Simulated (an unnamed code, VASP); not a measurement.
**Cross-check of InSe between VASP and the unnamed code**

Wanted: the spread between two codes on one cell, functional and k mesh. Of the first pair: The structure shown is the start of the unnamed-code relaxation below; VASP solves that cell, so the two are compared at the walk's first step.

Main program and level: unnamed code; plane waves, with VASP 6.6.1 beside it; PBEsol with D3(BJ).

**1. Starting point**

The structure is trigonal, space group R3m (No. 160). The conventional cell has a = 4.021 Å, b = 4.021 Å, c = 24.869 Å, α = 90.00°, β = 90.00°, γ = 120.00°. Nearest to Se lie 3 In at 2.65 Å. Se has 3 In at 2.65 Å nearest. Nearest to In lie 3 Se at 2.65 Å and 1 In at 2.79 Å. Nearest to In lie 3 Se at 2.65 Å and 1 In at 2.79 Å. Farther neighbours and most contacts between anions are not listed.

**2. The unnamed code: relaxation, PBEsol with D3(BJ)**

The unnamed code runs on its PAW soft_1 files.

The two programs are compared at the cell with which this relaxation starts, whose forces are those of its first step.

Input file input.yaml:

```yaml
crystal:
  lattice:
    - [2.0105918233, 1.1608157302, 8.2895547604]
    - [-2.0105918233, 1.1608157302, 8.2895547604]
    - [0.0, -2.321631461, 8.2895547603]
  atoms:
    - { symbol: Se, position: [0.3854503997, 0.3854503997, 0.3854503997] }
    - { symbol: Se, position: [0.169899967, 0.169899967, 0.169899967] }
    - { symbol: In, position: [1.0003466543, 0.0003466543, 0.0003466543] }
    - { symbol: In, position: [0.888302979, 0.888302979, 0.888302979] }
kpoints:
  mp_grid: { grid: [12, 12, 12] }
hamiltonian:
  xc: pbesol
  dispersion: d3bj
  pseudopotentials: { kind: paw, paw: { folder: soft_1 }, xc_functional: pbe }
scf:
  occupations: { method: gaussian, width: 0.02 }
output:
  forces: true
  stress: true
  eigenvalues: true
relax:
  adjacent_minimum: "off"
  f_tol: 0.001
  max_steps: 60
  cell: { stress_tol: 0.01, fix: [volume] }
```

Started as:

```sh
> dft run input.yaml --threads 8 --pin off --max-ram 16384MiB --backend cpu --events-out ev --progress --plain --runs-dir out
```

Numbers of over 12 decimals in the logs are rounded to 6 here.

Output:

```text
basis.fft_grid_basis auto: the FFT boxes are laid along the combinations [[1, 0, -1], [0, 1, -1], [0, 0, 1]] of the cell's own vectors, 4.021, 4.021 and 8.609 Å long. The dense box has 27×27×60 points. Along the cell's own vectors, as sized, it would have 60×60×60, 4.94 times as many. Of the 6 symmetry operations that the crystal satisfies within crystal.symmetry.tolerance (time reversal apart; of a slab, those that  [...]
Engine: dft, aarch64-unknown-linux-gnu
Pseudopotentials: kind: paw
Pseudopotential: Se, paw, valence charge 16, recommended cutoff 420 eV (normal), soft_1/Se.paw
Pseudopotential: In, paw, valence charge 13, recommended cutoff 420 eV (normal), soft_1/In.paw
Functional definition: PBEsol
  exchange = pbesol_x
  correlation = pbesol_c
Crystal: 4 atoms, lattice volume = 116.083 Å³
Basis set: ecut = 420 eV, 2289 PW (Γ), FFT grids on a1−a3, a2−a3, a3, exchange–correlation on 54×54×120 points (8 copies of the dense FFT grid, shifted against one another)
Bands: 35, of which v1, the nominal top of the filled ones, is band 29 counted from 1 (28 counted from 0)
Symmetry: 6 space group operations
Space group: R3m (ITA 160), of the structure as read, at distance tolerance 4.9e-5 Å
k-points: 189 of 1728 (time reversal used)
Non-local potential: Se, projectors of the file, l = 0: 2, l = 1: 2, l = 2: 3, l = 3: 1
Non-local potential: In, projectors of the file, l = 0: 2, l = 1: 2, l = 2: 2, l = 3: 1
PAW form: soft (Blöchl's): semilocal exchange-correlation on the pseudo side does not see the compensation charge
PAW frozen core: Se, regenerated for the run's functional, and the local potential with it (the file was generated under x = pbe(κ = 0.804, μ = 0.219515), c = pbe(β = 0.066725))
PAW frozen core: In, regenerated for the run's functional, and the local potential with it (the file was generated under x = pbe(κ = 0.804, μ = 0.219515), c = pbe(β = 0.066725))
PAW one-centre angular grid: Se, 590 points (default); XC on 64 Gauss nodes
PAW one-centre angular grid: In, 590 points (default); XC on 64 Gauss nodes
Initial density: superposition of atomic densities (chi_scale 0.1, normalization cell, long waves kept (reshape's long-wave potential 0.67 eV rms))
Initial wavefunctions: pseudopotential atomic-orbital guess
Functional: x = pbesol(κ = 0.804, μ = 0.123457), c = pbesol(β = 0.046)
SCF iter   1: F=—  HF=-21905.217512 eV  |F-HF|=—  |Δ(HF+E_count)|=         —  Δρ=5.03e-2  dr2=1.56e1  ethr=3.10e-3  ⟨swp⟩=7.0  Hψ=28822  notcnv=0
preconditioner: auto → Resta (q_TF=auto, 2.430 Å⁻¹)  ε∞=3.2  [insulator: Δε(μ)=0.081 eV  Ē_g=14.472 eV  σ=0.020 eV  W_gap=1.00  n_scr=30 (ndim 8)  ℏωp=21.2 eV  f_vac=0.023  D(μ)=0.00/eV (n_scr^D=0)  ε∞_Penn≈3.2]
SCF iter   2: F=—  HF=-21902.648372 eV  |F-HF|=—  |Δ(HF+E_count)|=    2.57e0  Δρ=1.94e-2  dr2=5.03e-1  ethr=3.10e-3  ⟨swp⟩=4.7  Hψ=14530  notcnv=0  defer=214
SCF iter   3: F=—  HF=-21902.499351 eV  |F-HF|=—  |Δ(HF+E_count)|=   1.49e-1  Δρ=1.11e-2  dr2=1.12e-1  ethr=8.67e-4  ⟨swp⟩=3.1  Hψ=14281  notcnv=0  defer=216
SCF iter   4: F=—  HF=-21902.464228 eV  |F-HF|=—  |Δ(HF+E_count)|=   3.51e-2  Δρ=1.48e-3  dr2=5.77e-3  ethr=1.93e-4  ⟨swp⟩=3.0  Hψ=12669  notcnv=0  defer=216
SCF iter   5: F=—  HF=-21902.461988 eV  |F-HF|=—  |Δ(HF+E_count)|=   2.24e-3  Δρ=7.72e-4  dr2=9.48e-4  ethr=9.95e-6  ⟨swp⟩=2.0  Hψ=12798  notcnv=0  defer=216
SCF iter   6: F=—  HF=-21902.462498 eV  |F-HF|=—  |Δ(HF+E_count)|=   5.10e-4  Δρ=1.89e-4  dr2=1.60e-4  ethr=1.63e-6  ⟨swp⟩=2.0  Hψ=8511  notcnv=0  defer=216
SCF iter   7: F=—  HF=-21902.462518 eV  |F-HF|=—  |Δ(HF+E_count)|=   2.05e-5  Δρ=5.42e-5  dr2=1.11e-5  ethr=2.75e-7  ⟨swp⟩=2.0  Hψ=7506  notcnv=0  defer=216
SCF iter   8: F=—  HF=-21902.462520 eV  |F-HF|=—  |Δ(HF+E_count)|=   2.19e-6  Δρ=1.82e-5  dr2=5.29e-7  ethr=1.91e-8  ⟨swp⟩=2.0  Hψ=10043  notcnv=0  defer=216
SCF iter   9: F=—  HF=-21902.462521 eV  |F-HF|=—  |Δ(HF+E_count)|=   2.76e-7  Δρ=5.83e-6  dr2=1.34e-7  ethr=1.72e-10  ⟨swp⟩=12.0  Hψ=34090  notcnv=0
SCF iter  10: F=-21902.462521 eV  HF=-21902.462521 eV  |F-HF|=1.08e-8  |Δ(HF+E_count)|=   1.67e-8  Δρ=2.57e-6  dr2=1.30e-8  ethr=1.72e-10  ⟨swp⟩=4.2  Hψ=23965  notcnv=0
SCF 1 converged in 10 iterations: F = -21902.462521 eV  dr2 = 1.30e-8
  greatest PAW one-centre occupation: 1.000 electrons in one spin orbital (limit 2), on the Se atom at site 1 (counted from 0), in its partial waves of l = 2
[...]
relax step   3: F+E_penalty+E_count = -21902.46617190 eV  Δ(F+E_penalty+E_count) = -3.651e-3 eV  max|allowed force component| = 5.063e-3 eV/Å  Δτ_max = 0.0306 Å  P = -1.543 GPa  Ω = 116.083 Å³  energy of the carried Pulay correction = -5.464e-18 eV  fix = [volume]  reactions: volume -1.543 GPa  (12 SCF iters, accepted)
[...]
relax step   4: F+E_penalty+E_count = -21902.46625714 eV  Δ(F+E_penalty+E_count) = -8.524e-5 eV  max|allowed force component| = 2.477e-3 eV/Å  Δτ_max = 0.0026 Å  P = -1.505 GPa  Ω = 116.083 Å³  energy of the carried Pulay correction = +3.643e-18 eV  fix = [volume]  reactions: volume -1.505 GPa  (5 SCF iters, dr2 threshold 1.68e-8 eV, accepted)
[...]
relax step   5: F+E_penalty+E_count = -21902.46627183 eV  Δ(F+E_penalty+E_count) = -1.468e-5 eV  max|allowed force component| = 1.034e-4 eV/Å  Δτ_max = 0.0008 Å  P = -1.501 GPa  Ω = 116.083 Å³  energy of the carried Pulay correction = +3.643e-18 eV  fix = [volume]  reactions: volume -1.501 GPa  (5 SCF iters, dr2 threshold 2.90e-9 eV, accepted)
[...]
relax step   6: F+E_penalty+E_count = -21902.46627374 eV  Δ(F+E_penalty+E_count) = -1.913e-6 eV  max|allowed force component| = 1.117e-4 eV/Å  Δτ_max = 0.0000 Å  P = -1.501 GPa  Ω = 116.083 Å³  fix = [volume]  reactions: volume -1.501 GPa  stress off target by 3.10e-3 GPa on what of the cell is left free  SCF on the basis re-selected at this cell (its energy is not comparable with the rows above)  (7 SCF iters)
basis re-selected at this cell: Δ(F+E_penalty+E_count) = -1.913e-6 eV, ΔP = +0.000 GPa vs the last step (what re-selecting the basis moved, of the pressure what is left beyond the Pulay correction that the steps carried, after the strain that the cell walked since its last selection, with what the two solves' SCF thresholds leave and, on support functions, any second-order correction that the steps lacked; it is no m [...]
SCF converged after 7 iterations
Free energy (F): -21902.466274 eV
Harris-Foulkes:  -21902.466274 eV  (|F-HF|=0.00e0)
Internal energy: -21902.466274 eV  (E = F + TS)
E sigma→0 (E₀):  -21902.466274 eV
Fermi energy:    7.278297 eV
--- Per-component energies (eV) ---
  E_band       = -923.943413
  E_kinetic    = 658.644773
  E_local      = -8200.379842  (includes V_loc(G=0)·N_el)
  E_nonlocal   = -48.236153
  E_hartree    = 3979.392446
  E_xc         = -451.854462
  E_vxc        = -359.031781  (∫ρ·V_xc dr)
  E_paw        = -12448.957451  (= ΣΔE_a)
  E_vpaw       = -933.724851  (= ΣTr[D̂ρ^β])
  E_aug_tail   = -0.000472  (compensation charges beyond the density's cutoff)
  E_ewald      = -5392.398047
  E_disp       = -1.165778  (pairwise vdW)
  E_core_change = 2.488711  (= ΣΔE_core)
  E_smearing   = -0.000000  (= −TS)
  E_closure    = -0.000000  (closes the sum)
  Σ components = -21902.466274   (vs F -21902.466274, Δ=0.00e0)
--- Forces (eV/Å), atoms counted from 1 ---
  atom   1  Se     0.00000000     0.00000000    -0.00011168
  atom   2  Se     0.00000000    -0.00000000     0.00011109
  atom   3  In     0.00000000     0.00000000    -0.00001386
  atom   4  In     0.00000000    -0.00000000     0.00001440
  max |Σ_I F_I| component: 5.45e-8 eV/Å
--- Stress (GPa, compression-positive) ---
       -1.502491       0.000000       0.000000
        0.000000      -1.502491      -0.000000
        0.000000      -0.000000      -1.497846
  P = ⅓ Tr σ = -1.5009 GPa (-15.009 kbar)
--- Band table (eV; the first three rows and the last of 189) ---
  k-point 0: bands = [... 25 lower, 5.7844, 5.7844, 5.8951, 5.8951, 8.7814, 9.1038, 11.3968, 11.3968, ... 2 higher]
  k-point 1: bands = [... 25 lower, 5.5924, 5.6893, 5.8205, 5.9203, 8.9660, 9.4975, 10.9755, 11.4693, ... 2 higher]
  k-point 2: bands = [... 25 lower, 5.2870, 5.4600, 5.6167, 6.0274, 9.2043, 9.7426, 10.7326, 11.5949, ... 2 higher]
  k-point 188: bands = [... 25 lower, 5.7107, 5.9767, 5.9767, 7.1230, 7.4336, 9.1703, 11.3054, 11.3054, ... 2 higher]
--- Relaxed structure (5 steps of the walk, 4 accepted, 1 SCFs on fresh bases) ---
  F+E_penalty+E_count = -21902.46627374 eV   max|allowed force component| = 1.117e-4 eV/Å   (the final SCF, on the basis selected at the relaxed cell)
  cell:  # Å, volume = 116.0833 Å³
    - [2.004226, 1.157140, 8.342296]
    - [-2.004226, 1.157140, 8.342296]
    - [0, -2.314281, 8.342296]
  atoms:
    - { symbol: Se, position: [0.384097, 0.384097, 0.384097] }
    - { symbol: Se, position: [0.171242, 0.171242, 0.171242] }
    - { symbol: In, position: [0.999791, -0.000208873, -0.000208873] }
    - { symbol: In, position: [0.888870, 0.888870, 0.888870] }
```

Run time: 1.8 min. Hardware: 8 threads of Arm Neoverse N1, shared host; peak memory 0.93 GiB.

**3. VASP: single point, PBEsol with D3(BJ), start cell, pair 1**

The same cell, functional, mesh and smearing now go to VASP, with its own data sets.

Lines of VASP's logs that name or quote its potential files are left out.

Input file INCAR:

```
SYSTEM = InSe
PREC = Accurate
ENCUT = 400
EDIFF = 1E-06
NELM = 120
ISMEAR = 0
SIGMA = 0.02
LREAL = .FALSE.
ALGO = Normal
GGA = PS
IVDW = 12
NBANDS = 25
LORBIT = 11
LWAVE = .FALSE.
LCHARG = .FALSE.
ISIF = 2
LASPH = .TRUE.
GGA_COMPAT = .FALSE.
EFERMI = MIDGAP
KPAR = 2
```

Input file POSCAR:

```
InSe
1.0
    2.0105920000      1.1608160000      8.2895550000
   -2.0105920000      1.1608160000      8.2895550000
    0.0000000000     -2.3216310000      8.2895550000
Se In
2 2
Direct
    0.3854503498      0.3854503498      0.3854505158
    0.1698999280      0.1698999280      0.1699000012
    0.0003466611      0.0003466611      0.0003466612
    0.8883028433      0.8883028433      0.8883032259
```

Input file KPOINTS:

```
Automatic mesh
0
Gamma
12 12 12
0 0 0
```

Potentials, in the order of the species: Se and In_d (PBE family, release 64).

Started as:

```sh
> mpirun -np 2 vasp_std
```

Output:

```text
[banner, memory and clock lines left out]
running    2 mpi-ranks, on    1 nodes
 distrk:  each k-point on    1 cores,    2 groups
 distr:  one band on    1 cores,    1 groups

 POSCAR found type information on POSCAR SeIn
 POSCAR found :  2 types and       4 ions
|                                                                             |
|               ----> ADVICE to this user running VASP <----                  |
|                                                                             |
|     You enforced a specific xc type in the INCAR file but a different       |
|     [... a line on the potential file left out ...]
|     I HOPE YOU KNOW WHAT YOU ARE DOING!                                     |
|                                                                             |

 LDA part: xc-table for (Slater+PW92), standard interpolation
 POSCAR, INCAR and KPOINTS ok, starting setup
 FFT: planning ... GRIDC
 FFT: planning ... GRID_SOFT
 FFT: planning ... GRID
 WAVECAR not read
 entering main loop
       N       E                     dE             d eps       ncg     rms          rms(c)
DAV:   1     0.305599950896E+03    0.30560E+03   -0.15113E+04  9450   0.139E+03
DAV:   2     0.173009163176E+02   -0.28830E+03   -0.28225E+03  9763   0.361E+02
DAV:   3    -0.148134162546E+02   -0.32114E+02   -0.31594E+02 12394   0.138E+02
DAV:   4    -0.159990690344E+02   -0.11857E+01   -0.11837E+01 10796   0.292E+01
DAV:   5    -0.160551531457E+02   -0.56084E-01   -0.56078E-01 15364   0.565E+00    0.638E+00
DAV:   6    -0.156253636929E+02    0.42979E+00   -0.95772E-01 12890   0.168E+01    0.388E+00
DAV:   7    -0.155967607079E+02    0.28603E-01   -0.32867E-01 12977   0.446E+00    0.114E+00
DAV:   8    -0.155931781270E+02    0.35826E-02   -0.28164E-02 14234   0.189E+00    0.544E-01
DAV:   9    -0.155932211140E+02   -0.42987E-04   -0.47690E-03 11674   0.513E-01    0.144E-01
DAV:  10    -0.155932282050E+02   -0.70910E-05   -0.31468E-04 12916   0.139E-01    0.690E-02
DAV:  11    -0.155932841774E+02   -0.55972E-04   -0.12012E-04 11532   0.109E-01    0.204E-02
DAV:  12    -0.155932794720E+02    0.47054E-05   -0.16823E-05 14955   0.540E-02    0.124E-02
DAV:  13    -0.155932813684E+02   -0.18964E-05   -0.33883E-06  8667   0.117E-02    0.694E-03
DAV:  14    -0.155932818609E+02   -0.49253E-06   -0.15628E-06  7893   0.173E-02
   1 F= -.16759351E+02 E0= -.16759351E+02  d E =-.641141E-20
```

Hardware: 2 MPI ranks of Intel Xeon Platinum 8375C at 2.90GHz (Ice Lake), shared host.

(Continued in part 2 of 2.)

[Lines on the potential files, build, host, timing and source positions are cut from VASP's logs without a mark.]

[Logs are printed without paths, hosts, clocks, repeated set-up lines and the standing remarks that a program may print on its own settings, such as how far it seeks lower states.]

[Hosts, paths, dates, database ids (printed as entryN), source tags and the programs' standing remarks are cut or masked in the printed files.]

[VASP runs that did not converge can be left out without a line of their own.]
